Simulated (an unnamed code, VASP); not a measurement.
## SnPHO3 in two plane-wave programs

Aim: how closely do two programs agree when they are given the same cell, functional and k mesh? The cell is taken from a series of runs on this material, whose earlier steps may have relaxed, scaled, displaced or heated it; both programs get it as it stands.

Calculated with the unnamed code; plane waves, with VASP 6.6.1 beside it; HSE06.

### 1. The structure

It takes space group Cc (No. 9, monoclinic). The conventional cell has a = 7.359 Å, b = 12.841 Å, c = 4.869 Å, α = 90.00°, β = 120.93°, γ = 90.00°. Nearest to Sn lie 3 O at 2.17 to 2.21 Å. H has 1 P at 1.41 Å nearest. Nearest to P lie 1 H at 1.41 Å and 3 O at 1.54 to 1.56 Å. Nearest to O lie 1 P at 1.55 Å and 1 Sn at 2.21 Å. Nearest to O lie 1 P at 1.54 Å and 1 Sn at 2.17 Å. Nearest to O lie 1 P at 1.56 Å and 1 Sn at 2.20 Å. Farther neighbours and most contacts between anions are not listed.

Structure file:

```cif
data_structure
_symmetry_space_group_name_H-M 'Cc'
_symmetry_Int_Tables_number 9
_cell_length_a 7.3587
_cell_length_b 12.8407
_cell_length_c 4.8692
_cell_angle_alpha 90.000
_cell_angle_beta 120.930
_cell_angle_gamma 90.000
_cell_volume 394.67
loop_
_atom_site_label
_atom_site_type_symbol
_atom_site_symmetry_multiplicity
_atom_site_Wyckoff_symbol
_atom_site_fract_x
_atom_site_fract_y
_atom_site_fract_z
_atom_site_occupancy
Sn1 Sn 4 a 0.12247 0.85691 0.08535 1
H1 H 4 a 0.63017 0.93939 0.08451 1
P1 P 4 a 0.49403 0.85945 0.88647 1
O1 O 4 a 0.32024 0.91438 0.58107 1
O2 O 4 a 0.63868 0.78716 0.82945 1
O3 O 4 a 0.40404 0.80452 0.07628 1
```

### 2. The unnamed code: single point, HSE06

The unnamed code runs on its PAW soft_1 files.

With cell and atoms fixed, the geometry can't cause a difference; cores, projectors, grids and the points listed under the comparison can.

Input file input.yaml:

```yaml
crystal:
  lattice:
    - [3.679364, -6.420336, 0.0]
    - [3.679364, 6.420336, 0.0]
    - [-2.5027100285, 0.0, 4.1767592021]
  atoms:
    - { symbol: Sn, position: [0.0206152378, 0.7344358247, 0.9146505338] }
    - { symbol: Sn, position: [0.7344358247, 0.0206152378, 0.4146505338] }
    - { symbol: H, position: [0.4304362591, 0.3092148855, 0.9154948926] }
    - { symbol: H, position: [0.3092148855, 0.4304362591, 0.4154948926] }
    - { symbol: P, position: [0.6465182863, 0.3654188947, 0.1135273913] }
    - { symbol: P, position: [0.3654188947, 0.6465182863, 0.6135273913] }
    - { symbol: O, position: [0.7653839386, 0.5941433197, 0.4189270721] }
    - { symbol: O, position: [0.5941433197, 0.7653839386, 0.9189270721] }
    - { symbol: O, position: [0.5741616461, 0.1484765519, 0.1705485643] }
    - { symbol: O, position: [0.1484765519, 0.5741616461, 0.6705485643] }
    - { symbol: O, position: [0.7914425606, 0.4004725949, 0.9237215459] }
    - { symbol: O, position: [0.4004725949, 0.7914425606, 0.4237215459] }
kpoints:
  mp_grid: { grid: [2, 2, 4] }
  band_path:
    path:
      - [0.0, 0.0, 0.0]
      - [0.0, 0.0, -0.5]
      - [-0.48091929, 0.48091929, -0.5]
      - [0.48091929, 0.51908071, -0.5]
      - [0.5, 0.5, -0.5]
      - [-0.5, 0.5, 0.0]
      - [0.0, 0.5, -0.5]
      - [0.0, 0.5, 0.0]
      - [0.1, 0.1, -0.1]
      - [0.0, 0.0, -0.45]
    npoints: 1
hamiltonian:
  xc: hse06
  pseudopotentials: { kind: paw, paw: { folder: soft_1 } }
scf:
  occupations: { method: fixed }
  n_extra_bands: 8
output:
  eigenvalues: true
```

Started as:

```console
> dft run input.yaml --threads 2 --pin off --max-ram 92160MiB --backend cuda --events-out ev --progress --plain --runs-dir out --devices 1 --max-vram 13GiB
```

Numbers of over 12 decimals in the logs are rounded to 6 here.

Log:

```text
scf.n_extra_bands = 8 over 38 filled bands (N_el = 76.0): the run solves 46 bands
GPUs: using 1 of 1 available (devices: 1).
Engine: dft, x86_64-unknown-linux-gnu
Pseudopotentials: kind: paw
Pseudopotential: Sn, paw, valence charge 14, recommended cutoff 420 eV (normal), soft_1/Sn.paw
Pseudopotential: H, paw, valence charge 1, recommended cutoff 420 eV (normal), soft_1/H.paw
Pseudopotential: P, paw, valence charge 5, recommended cutoff 420 eV (normal), soft_1/P.paw
Pseudopotential: O, paw, valence charge 6, recommended cutoff 420 eV (normal), soft_1/O.paw
Functional definition: HSE06
  parameter a = 0.25
  parameter omega = 0.11/bohr
  exchange = pbe_x - a*pbe_x_sr(omega) + a*exact_x_sr(omega)
  correlation = pbe_c
davidson cushion auto → on  (no smearing: the cushion is to keep the highest requested band from converging to the state above it; pin scf.eigensolver.cushion to override)
device memory: the entry about to start is reckoned to put 2.3 GiB on a device that reports 56.6 GiB free (of which the cap on the GPU budget leaves the run 13.0 GiB)
GPU FFT provider: cuFFT
GPU libraries: cuBLAS 13.8.2, cuFFT 12.4.0, cuSOLVER 12.3.4
Crystal: 12 atoms, lattice volume = 197.333 Å³
Basis set: ecut = 420 eV, 3841 PW (Γ)
Bands: 46, of which v1, the nominal top of the filled ones, is band 38 counted from 1 (37 counted from 0)
Symmetry: 2 space group operations
Space group: Cc (ITA 9), of the structure as read, at distance tolerance 5.8e-5 Å
k-points: 9 of 16 (time reversal used)
Non-local potential: Sn, projectors of the file, l = 0: 2, l = 1: 2, l = 2: 2, l = 3: 1
Non-local potential: H, projectors of the file, l = 0: 2, l = 1: 1
Non-local potential: P, projectors of the file, l = 0: 2, l = 1: 2, l = 2: 1
Non-local potential: O, projectors of the file, l = 0: 2, l = 1: 2, l = 2: 1
PAW form: soft (Blöchl's): semilocal exchange-correlation on the pseudo side does not see the compensation charge
PAW frozen core: Sn, regenerated for the run's functional, and the local potential with it (the file was generated under x = pbe(κ = 0.804, μ = 0.219515), c = pbe(β = 0.066725))
PAW frozen core: P, regenerated for the run's functional, and the local potential with it (the file was generated under x = pbe(κ = 0.804, μ = 0.219515), c = pbe(β = 0.066725))
PAW frozen core: O, regenerated for the run's functional, and the local potential with it (the file was generated under x = pbe(κ = 0.804, μ = 0.219515), c = pbe(β = 0.066725))
PAW one-centre angular grid: Sn, 590 points (default); XC on 64 Gauss nodes
PAW one-centre angular grid: H, 110 points (default); XC on 64 Gauss nodes
PAW one-centre angular grid: P, 110 points (default); XC on 64 Gauss nodes
PAW one-centre angular grid: O, 110 points (default); XC on 96 Gauss nodes
Initial density: superposition of atomic densities (chi_scale 0.1, normalization cell, long waves kept (reshape's long-wave potential 0.30 eV rms))
Initial wavefunctions: pseudopotential atomic-orbital guess
GPU buffer pool allocated for 90000 grid points (all kernels)
GPU transforms: local potential and band sums: pruned to the plane-wave sphere, on 50×50×36
Functional: x = pbe(κ = 0.804, μ = 0.219515), c = pbe(β = 0.066725), warm-up for x = pbe(κ = 0.804, μ = 0.219515) + 0.25 (exact − pbe) at short range (hse, ω = 0.207870 Å⁻¹), c = pbe(β = 0.066725); HSE06 as pw.x's `hse` composes it (authors' and Libxc's form: `xc: wpbeh`)
SCF iter   1: F=—  HF=-17002.236600 eV  |F-HF|=—  |Δ(HF+E_count)|=         —  Δρ=7.41e-2  dr2=9.73e0  ethr=1.00e-1  ⟨swp⟩=5.3  Hψ=1385  notcnv=0
preconditioner: auto → none  [insulator: Δε(μ)=4.237 eV  Ē_g=16.745 eV  n_scr=42 (ndim 8)  ℏωp=23.0 eV  f_vac=0.098]
SCF iter   2: F=—  HF=-16999.953385 eV  |F-HF|=—  |Δ(HF+E_count)|=    2.28e0  Δρ=3.60e-2  dr2=1.48e0  ethr=1.28e-2  ⟨swp⟩=3.7  Hψ=1241  notcnv=0  defer=1
SCF iter   3: F=—  HF=-16999.742249 eV  |F-HF|=—  |Δ(HF+E_count)|=   2.11e-1  Δρ=1.61e-2  dr2=4.34e-1  ethr=1.95e-3  ⟨swp⟩=3.1  Hψ=1177  notcnv=0
iter 4 solved again at ethr=5.29e-5 eV; its pass at ethr=5.71e-4 eV (dr2=4.02e-2 eV) is discarded
SCF iter   4: F=—  HF=-16999.680617 eV  |F-HF|=—  |Δ(HF+E_count)|=   6.16e-2  Δρ=5.81e-3  dr2=4.07e-2  ethr=5.29e-5  ⟨swp⟩=2.6  Hψ=1996  notcnv=0
SCF iter   5: F=—  HF=-16999.679625 eV  |F-HF|=—  |Δ(HF+E_count)|=   9.92e-4  Δρ=2.62e-3  dr2=1.14e-2  ethr=5.29e-5  ⟨swp⟩=3.2  Hψ=1142  notcnv=0
SCF iter   6: F=-16999.677724 eV  HF=-16999.677997 eV  |F-HF|=2.73e-4  |Δ(HF+E_count)|=   1.63e-3  Δρ=7.40e-4  dr2=8.20e-4  ethr=1.50e-5  ⟨swp⟩=3.1  Hψ=1062  notcnv=0
SCF 1 stopped early in 6 iterations: F = -16999.677724 eV  dr2 = 8.20e-4
  greatest PAW one-centre occupation: 0.993 electrons in one spin orbital (limit 2), on the Sn atom at site 1 (counted from 0), in its partial waves of l = 2
device memory: the entry about to start is reckoned to put 3.0 GiB on a device that reports 56.5 GiB free (of which the cap on the GPU budget leaves the run 13.0 GiB)
GPU FFT provider: cuFFT
GPU libraries: cuBLAS 13.8.2, cuFFT 12.4.0, cuSOLVER 12.3.4
Initial density: handed on by an earlier stage of this run
Initial wavefunctions: those handed on with the density
GPU buffer pool allocated for 90000 grid points (all kernels)
GPU transforms: local potential and band sums: pruned to the plane-wave sphere, on 50×50×36
Functional: x = pbe(κ = 0.804, μ = 0.219515) + 0.25 (exact − pbe) at short range (hse, ω = 0.207870 Å⁻¹), c = pbe(β = 0.066725); HSE06 as pw.x's `hse` composes it (authors' and Libxc's form: `xc: wpbeh`)
Exchange kernel: α = 0.2500, screened, ω = 0.2079 Å⁻¹, Wigner–Seitz truncation, v(0) = 1025.6261 eV·Å³, q-mesh 2×2×4, nearest image of the exchange supercell L = 14.72 Å, pair-density grid 30×30×24, without the augmentation charges, whose exchange is taken in its separable form by FFT convolution over the k-point mesh (sized by the pseudopotential files, 40×48×30 at the most), smooth part of the exact exchange by density-matrix convolution in up to 2.61 GiB of GPU memory as planned if the GPU has room (build and FFT work areas not counted)
Frozen-core exchange: fock
SCF iter   1: F=—  HF=-17007.656099 eV  |F-HF|=—  |Δ(HF+E_count)|=         —  Δρ=7.21e-3  dr2=9.57e-2  ethr=1.08e-5  ⟨swp⟩=7.4  Hψ=2141  notcnv=0
preconditioner: auto → none  [insulator: Δε(μ)=4.958 eV  Ē_g=18.422 eV  n_scr=42 (ndim 8)  ℏωp=23.0 eV  f_vac=0.170]
SCF iter   2: F=—  HF=-17007.625782 eV  |F-HF|=—  |Δ(HF+E_count)|=   3.03e-2  Δρ=2.95e-3  dr2=1.29e-2  ethr=1.08e-5  ⟨swp⟩=4.0  Hψ=1510  notcnv=0
SCF iter   3: F=—  HF=-17007.653598 eV  |F-HF|=—  |Δ(HF+E_count)|=   2.78e-2  Δρ=2.02e-3  dr2=8.59e-3  ethr=1.08e-5  ⟨swp⟩=4.0  Hψ=1319  notcnv=0
SCF iter   4: F=—  HF=-17007.651209 eV  |F-HF|=—  |Δ(HF+E_count)|=   2.39e-3  Δρ=5.24e-4  dr2=8.25e-4  ethr=1.08e-5  ⟨swp⟩=3.2  Hψ=1141  notcnv=0
SCF iter   5: F=—  HF=-17007.651051 eV  |F-HF|=—  |Δ(HF+E_count)|=   1.58e-4  Δρ=8.38e-5  dr2=8.05e-5  ethr=8.16e-7  ⟨swp⟩=3.1  Hψ=1081  notcnv=0
SCF iter   6: F=—  HF=-17007.651702 eV  |F-HF|=—  |Δ(HF+E_count)|=   6.51e-4  Δρ=2.70e-4  dr2=1.36e-4  ethr=1.69e-8  ⟨swp⟩=6.7  Hψ=1798  notcnv=0  defer=6
SCF iter   7: F=-17007.651663 eV  HF=-17007.651664 eV  |F-HF|=1.00e-6  |Δ(HF+E_count)|=   3.80e-5  Δρ=2.48e-5  dr2=2.64e-6  ethr=1.69e-8  ⟨swp⟩=4.1  Hψ=1560  notcnv=0
SCF 2 stopped early in 7 iterations: F = -17007.651663 eV  dr2 = 2.64e-6
hybrid outer 1: dexx = +3.383e-2 eV, tail = 1.14e-4 eV
GPU FFT provider: cuFFT
GPU libraries: cuBLAS 13.8.2, cuFFT 12.4.0, cuSOLVER 12.3.4
GPU buffer pool allocated for 90000 grid points (all kernels)
GPU transforms: local potential and band sums: pruned to the plane-wave sphere, on 50×50×36
Exchange kernel: α = 0.2500, screened, ω = 0.2079 Å⁻¹, Wigner–Seitz truncation, v(0) = 1025.6261 eV·Å³, q-mesh 2×2×4, nearest image of the exchange supercell L = 14.72 Å, pair-density grid 30×30×24, without the augmentation charges, whose exchange is taken in its separable form by FFT convolution over the k-point mesh (sized by the pseudopotential files, 40×48×30 at the most), smooth part of the exact exchange by density-matrix convolution in up to 2.61 GiB of GPU memory as planned if the GPU has room (build and FFT work areas not counted)
Frozen-core exchange: fock
SCF iter   1: F=—  HF=-17007.651183 eV  |F-HF|=—  |Δ(HF+E_count)|=         —  Δρ=5.65e-5  dr2=5.26e-6  ethr=7.52e-7  ⟨swp⟩=3.6  Hψ=993  notcnv=0
preconditioner: auto → none  [insulator: Δε(μ)=4.950 eV  Ē_g=18.383 eV  n_scr=42 (ndim 8)  ℏωp=23.0 eV  f_vac=0.175]
SCF iter   2: F=—  HF=-17007.651184 eV  |F-HF|=—  |Δ(HF+E_count)|=   7.47e-7  Δρ=2.21e-5  dr2=7.27e-7  ethr=5.15e-9  ⟨swp⟩=5.0  Hψ=1583  notcnv=0
SCF iter   3: F=—  HF=-17007.651186 eV  |F-HF|=—  |Δ(HF+E_count)|=   1.64e-6  Δρ=1.19e-5  dr2=1.45e-7  ethr=6.49e-10  ⟨swp⟩=5.8  Hψ=1419  notcnv=0
iter 4 solved again at ethr=1.53e-11 eV; its pass at ethr=1.66e-10 eV (dr2=1.16e-8 eV) is discarded
SCF iter   4: F=-17007.651186 eV  HF=-17007.651186 eV  |F-HF|=1.71e-10  |Δ(HF+E_count)|=   1.69e-8  Δρ=4.41e-6  dr2=1.69e-8  ethr=1.53e-11  ⟨swp⟩=2.9  Hψ=1931  notcnv=0
SCF 3 converged in 4 iterations: F = -17007.651186 eV  dr2 = 1.69e-8
hybrid outer 2: dexx = +1.839e-6 eV, tail = 7.18e-8 eV, Δε = 3.46e-3 eV (about 1.20e-4 eV left of the loop's levels)
device memory: the entry about to start is reckoned to put 1.3 GiB on a device that reports 62.8 GiB free (of which the cap on the GPU budget leaves the run 13.0 GiB)
NSCF: frozen V_eff on 10 k-points
hybrid SCF converged: 2 outer / 11 inner (+6 warm-up), last move |dexx| = 1.84e-6 eV, tail = 7.18e-8 eV
Stability not checked: this state was not tested for a lower state beside it, because the functional holds exact exchange (a hybrid, or Hartree-Fock), whose exchange loop this test does not read (fock_operator; see scf.lower_state_search)
Free energy (F): -17007.651186 eV
Frozen-core exchange: fock
Harris-Foulkes:  -17007.651186 eV  (|F-HF|=1.71e-10)
Internal energy: -17007.651186 eV  (E = F + TS)
E sigma→0 (E₀):  -17007.651186 eV
Fermi energy:    2.524574 eV
--- Per-component energies (eV) ---
  E_band       = -690.852724
  E_kinetic    = 1534.342561
  E_local      = -6707.157701  (includes V_loc(G=0)·N_el)
  E_nonlocal   = 650.734251
  E_hartree    = 2876.938700
  E_xc         = -680.544994
  E_vxc        = -684.241128  (∫ρ·V_xc dr)
  E_exx        = -210.944348  (= α·E_x^exact, valence–valence)
  E_paw        = -10796.233909  (= ΣΔE_a)
  E_vpaw       = -816.521622  (= ΣTr[D̂ρ^β])
  E_aug_tail   = 0.003086  (compensation charges beyond the density's cutoff)
  E_ewald      = -3674.995321
  E_core_change = 0.206489  (= ΣΔE_core)
  E_smearing   = -0.000000  (= −TS)
  E_closure    = -0.000000  (closes the sum)
  Σ components = -17007.651186   (vs F -17007.651186, Δ=0.00e0)
--- Band table (eV; the first three rows and the last of 9) ---
  k-point 0: bands = [... 34 lower, 0.5312, 0.5626, 1.6818, 2.5246, 7.4753, 8.5331, 8.8887, 9.0530, ... 4 higher]
  k-point 1: bands = [... 34 lower, 0.4641, 0.8165, 1.5814, 2.2415, 7.4885, 8.2986, 8.6415, 9.3273, ... 4 higher]
  k-point 2: bands = [... 34 lower, 0.8252, 0.8252, 1.7603, 1.7603, 7.4776, 7.4776, 9.0590, 9.0590, ... 4 higher]
  k-point 8: bands = [... 34 lower, 0.8613, 0.8613, 1.7734, 1.7734, 7.4999, 7.4999, 8.7124, 8.7124, ... 4 higher]
```

Run time: 23 s. Hardware: 1 × NVIDIA H100 80GB HBM3 (shared by up to 6 runs) with 2 threads of AMD EPYC 7R13 (Zen 3), shared host; peak memory 1.3 GiB.

(Continued in part 2 of 2.)

[Lines on the potential files, build, host, timing and source positions are cut from VASP's logs without a mark.]

[Logs are printed without paths, hosts, clocks, repeated set-up lines and the standing remarks that a program may print on its own settings, such as how far it seeks lower states.]

[Hosts, paths, dates, database ids (printed as entryN), source tags and the programs' standing remarks are cut or masked in the printed files.]

[VASP runs that did not converge can be left out without a line of their own.]
